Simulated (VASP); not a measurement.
# Si (Fd-3m) in VASP: a series of runs

Runs on Si. Level: HSE06. Tasks: single point, relaxation of cell and atoms.

Everything below comes from runs of VASP 6.6.1. Logs are shortened: lines on timing, memory, paths and dates and some standing lists are left out, and cuts for length are marked.

## Step 1: The cell of the first run

It takes space group Fd-3m (No. 227, cubic). The conventional cell has a = 5.443 Å, b = 5.443 Å, c = 5.443 Å, α = 90.00°, β = 90.00°, γ = 90.00°. Si (site symmetry -43m) has 4 Si at 2.36 Å within 3.1 Å.

## Step 2: Single point, HSE06

Input file POSCAR:

```
Si
1.0
    0.0000000000      2.7215712747      2.7215712747
    2.7215712747      0.0000000000      2.7215712747
    2.7215712747      2.7215712747      0.0000000000
Si
2
Direct
    0.0000000000      0.0000000000      0.0000000000
    0.2500000000      0.2500000000      0.2500000000
```

Input file INCAR.step1:

```
PREC = Accurate
ENCUT = 520
EDIFF = 1E-5
ISMEAR = -1
SIGMA = 0.1
LREAL = False
LASPH = True
NELM = 60
ALGO = Normal
ISIF = 2
LWAVE = True
LCHARG = False
NBANDS = 11
GGA = PE
LUSENCCL = False
```

Input file INCAR.step2:

```
PREC = Accurate
ENCUT = 520
EDIFF = 1E-7
ISMEAR = -1
SIGMA = 0.1
LREAL = False
LASPH = True
NELM = 60
ALGO = Normal
ISIF = 2
LWAVE = False
LCHARG = False
GGA = PE
LHFCALC = True
HFSCREEN = 0.2079
PRECFOCK = Normal
NBANDS = 11
ISTART = 1
LUSENCCL = False
```

Input file KPOINTS:

```
regular mesh
0
Gamma
  5 5 5
```

Potentials or basis: VASP PAW PBE potentials, release 64 (Si).

Command:

```
> cat potpaw_PBE.64/Si/POTCAR > POTCAR
> cp INCAR.step1 INCAR
> mpirun -np 1 vasp_std > vasp.out
> cp INCAR.step2 INCAR
> mpirun -np 1 vasp_std > vasp.out
```

OUTCAR:

```text
PREC = Accurate
   ENCUT = 520
   EDIFF = 1E-7
   ISMEAR = -1
   LREAL = False
   LASPH = True
   NELM = 60
   ISIF = 2
   GGA = PE
   LHFCALC = True
   HFSCREEN = 0.2079
   PRECFOCK = Normal
   ISTART = 1

 ion  position               nearest neighbor table
   1  0.000  0.000  0.000-   2 2.36   2 2.36   2 2.36   2 2.36
   2  0.250  0.250  0.250-   1 2.36   1 2.36   1 2.36   1 2.36

  LATTYP: Found a face centered cubic cell.
 ALAT       =     5.4431425494

  Lattice vectors:

 A1 = (   0.0000000000,   2.7215712747,   2.7215712747)
 A2 = (   2.7215712747,   0.0000000000,   2.7215712747)
 A3 = (   2.7215712747,   2.7215712747,   0.0000000000)

Analysis of symmetry for initial positions (statically):
=====================================================================
 Subroutine PRICEL returns:
 Original cell was already a primitive cell.

 Routine SETGRP: Setting up the symmetry group for a
 face centered cubic supercell.

 Subroutine GETGRP returns: Found 48 space group operations
 (whereof 24 operations were pure point group operations)
 out of a pool of 48 trial point group operations.

The static configuration has the point symmetry T_d .
 The point group associated with its full space group is O_h .

Analysis of symmetry for dynamics (positions and initial velocities):
=====================================================================
 Subroutine PRICEL returns:
 Original cell was already a primitive cell.

 Routine SETGRP: Setting up the symmetry group for a
 face centered cubic supercell.

 Subroutine GETGRP returns: Found 48 space group operations
 (whereof 24 operations were pure point group operations)
 out of a pool of 48 trial point group operations.

The dynamic configuration has the point symmetry T_d .
 The point group associated with its full space group is O_h .

 Subroutine INISYM returns: Found 48 space group operations
 (whereof 24 operations are pure point group operations),
 and found     1 'primitive' translations

----------------------------------------------------------------------------------------

                                     Primitive cell

[... 84 lines left out ...]
   TEBEG  =    0.0;   TEEND  =   0.0 temperature during run
   PSTRESS=    0.0 pullay stress
   NELECT =       8.0000    total number of electrons
   NUPDOWN=      -1.0000    fix difference up-down
   EMIN   =  10.00;   EMAX   =-10.00  energy-range for DOS
   EFERMI =   0.00;   METHOD = LEGACY
   ISMEAR =    -1;   SIGMA  =   0.10  broadening in eV -4-tet -1-fermi 0-gaus
   EFERMI_NEDOS =   21; number of points for ismear=-14 and -15
   IALGO  =     38    algorithm
   IMIX   =      1    mixing-type and parameters
     AMIX     =   0.40;   BMIX     =  1.00
     AMIX_MAG =   1.60;   BMIX_MAG =  1.00
  volume/ion in A,a.u.               =      20.16       136.04
  Fermi-wavevector in a.u.,A,eV,Ry     =   0.954865  1.804432 12.405334  0.911766
  Thomas-Fermi vector in A             =   2.083650
   LORBIT       =      0    0 simple, 1 ext, 2 COOP (PROOUT), +10 PAW based schemes
   GGA     = PE    functional components
   LHFCALC =     T    Hartree Fock is set to
   PRECFOCK=normal    Normal, Fast or Accurate (Low or Medium for compatibility)
   ENCUT4O =  -1.0   cutoff for four orbital integrals eV
   NKREDX  =     1    reduce k-point grid by
   NKREDY  =     1    reduce k-point grid by
   NKREDZ  =     1    reduce k-point grid by
   AEXX    =    0.2500 exact exchange contribution
   HFSCREEN=    0.2079 screening length (either q_TF or 0.3 A-1)
   HFSCREENC=   0.2079 screening length for correlation (either q_TF or 0.3 A-1)
   ENCUTFOCK=  -1.0 apply spherical cutoff to Coloumb kernel
   IVDW    =     0    specifies the selected vdW correction
   LEPSILON=     F    determine dielectric tensor
   LRPA    =     F    only Hartree local field effects (RPA)
 non-spin polarized calculation
  energy-cutoff  :      520.00
  volume of cell :       40.32
 maximum number of plane-waves:      1103
 NGX is ok and might be reduce to    30
  NGX = 24; NGY = 24; NGZ = 24

 number of electron       8.0000001 magnetization

 Free energy of the ion-electron system (eV)
  ---------------------------------------------------
  ext. energy  EPLUGINS =         0.00000000
  ---------------------------------------------------
  free energy    TOTEN  =       -12.49704708 eV

  energy without entropy =      -12.49677788  energy(sigma->0) =      -12.49691248

 E-fermi :   5.9599     XC(G=0):  -7.8216

 val. band max:        5.4077269244   @ k =   0.0000   0.0000   0.0000
 cond. band min:       6.5819417126   @ k =   0.4000   0.4000   0.0000
 fundamental gap:      1.1742147882
 Fermi energy:         5.9598797904

 k-point     1 :       0.0000    0.0000    0.0000
  band No.  band energies     occupation
      1      -7.8212      2.00000
      2       5.4077      1.99203
      3       5.4077      1.99203
      4       5.4077      1.99203
      5       8.7370      0.00000
      6       8.7370      0.00000
      7       8.7370      0.00000
      8       9.6628      0.00000
      9      14.1862      0.00000
     10      14.1914      0.00000
     11      14.1914      0.00000
[... 113 lines left out ...]
 k-point    10 :      -0.4000    0.4000    0.2000
  band No.  band energies     occupation
      1      -4.3340      2.00000
      2      -1.8263      2.00000
      3       1.1125      2.00000
      4       2.1949      2.00000
      5       9.5727      0.00000
      6       9.9313      0.00000
      7      10.7469      0.00000
      8      14.2798      0.00000
      9      15.0338      0.00000
     10      16.8251      0.00000
     11      20.0897      0.00000

------------------------ aborting loop because EDIFF is reached ----------------------------------------

  FORCE on cell =-STRESS in cart. coord.  units (eV):
  Direction    XX          YY          ZZ          XY          YZ          ZX
  --------------------------------------------------------------------------------------
  -------------------------------------------------------------------------------------
  Total       -0.0834116     -0.0834116     -0.0834116     -0.0000000     -0.0000000     -0.0000000
  in kB       -3.3147285     -3.3147285     -3.3147285     -0.0000000     -0.0000000     -0.0000000
  external PRESSURE =      -3.3147285 kB  Pullay stress =       0.0000000 kB

 VOLUME and BASIS-vectors are now :
 -----------------------------------------------------------------------------
  energy-cutoff  :      520.00
  volume of cell :       40.32
      direct lattice vectors                 reciprocal lattice vectors
     0.000000000  2.721571275  2.721571275    -0.183717401  0.183717401  0.183717401
     2.721571275  0.000000000  2.721571275     0.183717401 -0.183717401  0.183717401
     2.721571275  2.721571275  0.000000000     0.183717401  0.183717401 -0.183717401

 POSITION                                       TOTAL-FORCE (eV/Angst)
 -----------------------------------------------------------------------------------
      0.00000      0.00000      0.00000         0.000000      0.000000      0.000000
      1.36079      1.36079      1.36079        -0.000000     -0.000000     -0.000000
 -----------------------------------------------------------------------------------
    total drift:                                0.000000     -0.000000     -0.000000

  FREE ENERGIE OF THE ION-ELECTRON SYSTEM (eV)
  ---------------------------------------------------
  free  energy   TOTEN  =       -12.4970470782 eV

  energy  without entropy=      -12.4967778837  energy(sigma->0) =      -12.49691248
```

Run time: 5.4 min. Hardware: 1 × NVIDIA H100 80GB with 1 thread of AMD EPYC 7R13 (Zen 3), shared host; peak memory 1.2 GiB.

What came out:

```
Free energy            : -12.4970 eV
Pressure               : -0.3 GPa
Band gap on the k mesh : 1.17 eV, indirect (least direct gap 3.33 eV)
```

Caveat: the PAW data sets were made with another functional, which shifts forces and pressure a little. A k mesh can miss the band edges.

## Step 3: Relaxation of cell and atoms, HSE06

This run uses another cell than the first one, of 19.98 Å³/atom, 0.991 times its volume.

Input file POSCAR:

```
Si
1.0
    0.0000000000      2.7135600000      2.7135600000
    2.7135600000      0.0000000000      2.7135600000
    2.7135600000      2.7135600000      0.0000000000
Si
2
Direct
    0.0000000000      0.0000000000      0.0000000000
    0.2500000000      0.2500000000      0.2500000000
```

Input file INCAR.step1:

```
PREC = Accurate
ENCUT = 600
EDIFF = 1E-5
ISMEAR = -1
SIGMA = 0.1
LREAL = False
LASPH = True
NELM = 80
ALGO = Normal
LWAVE = True
LCHARG = False
GGA = PE
NBANDS = 11
LUSENCCL = False
```

Input file INCAR.step2:

```
PREC = Accurate
ENCUT = 600
EDIFF = 1E-6
ISMEAR = -1
SIGMA = 0.1
LREAL = False
LASPH = True
NELM = 80
ALGO = Normal
ISIF = 3
LWAVE = False
LCHARG = False
GGA = PE
LHFCALC = True
HFSCREEN = 0.2079
PRECFOCK = Normal
IBRION = 2
NSW = 80
EDIFFG = -0.01
ISTART = 1
LUSENCCL = False
```

KPOINTS is that of step 2.

Potentials or basis: VASP PAW PBE potentials, release 64 (Si).

Command:

```
> cat potpaw_PBE.64/Si/POTCAR > POTCAR
> cp INCAR.step1 INCAR
> mpirun -np 1 vasp_std > vasp.out
> cp INCAR.step2 INCAR
> mpirun -np 1 vasp_std > vasp.out
```

Wall time 5.1 min (1 × NVIDIA H100 80GB with 1 thread of AMD EPYC 7R13 (Zen 3), shared host); peak memory 1.2 GiB.

It converged, with:

| Quantity | Value |
| --- | --- |
| Free energy | -12.4972 eV |
| Relaxed volume | 20.09 Å³/atom |
| Relaxed cell | a = 3.845 Å, b = 3.845 Å, c = 3.845 Å, α = 60.00°, β = 60.00°, γ = 60.00° |
| Space group after relaxing (to 0.05 Å) | Fd-3m (No. 227) |
| Energy gained by relaxing | 0.2 meV/atom |
| Ionic steps | 3 |
| Pressure after relaxing | 0.0 GPa |
| Band gap on the k mesh | 1.17 eV, indirect (least direct gap 3.33 eV) |

The path:
```tsv
step	energy change (eV)	largest force (eV/Å)	pressure (GPa)	volume (Å³)
1	0.0000	0.0000	0.55	39.96
2	-0.0001	0.0000	-0.42	40.36
3	-0.0004	0.0000	-0.01	40.18
```

Final structure:
```
Si
1.0
     0.00000    2.71856    2.71856
     2.71856    0.00000    2.71856
     2.71856    2.71856    0.00000
Si
2
Cartesian
  0.0000 0.0000 0.0000
  1.3593 1.3593 1.3593
```

Levels at points of the mesh, in eV from the valence-band top:
```tsv
k point	band 1	band 2	band 3	band 4	band 5	band 6	band 7	band 8
(0.00, 0.00, 0.00)	-13.25	0.00	0.00	0.00	3.33	3.33	3.33	4.30
```

Caveat: the PAW data sets were made with another functional, which shifts forces and pressure a little.
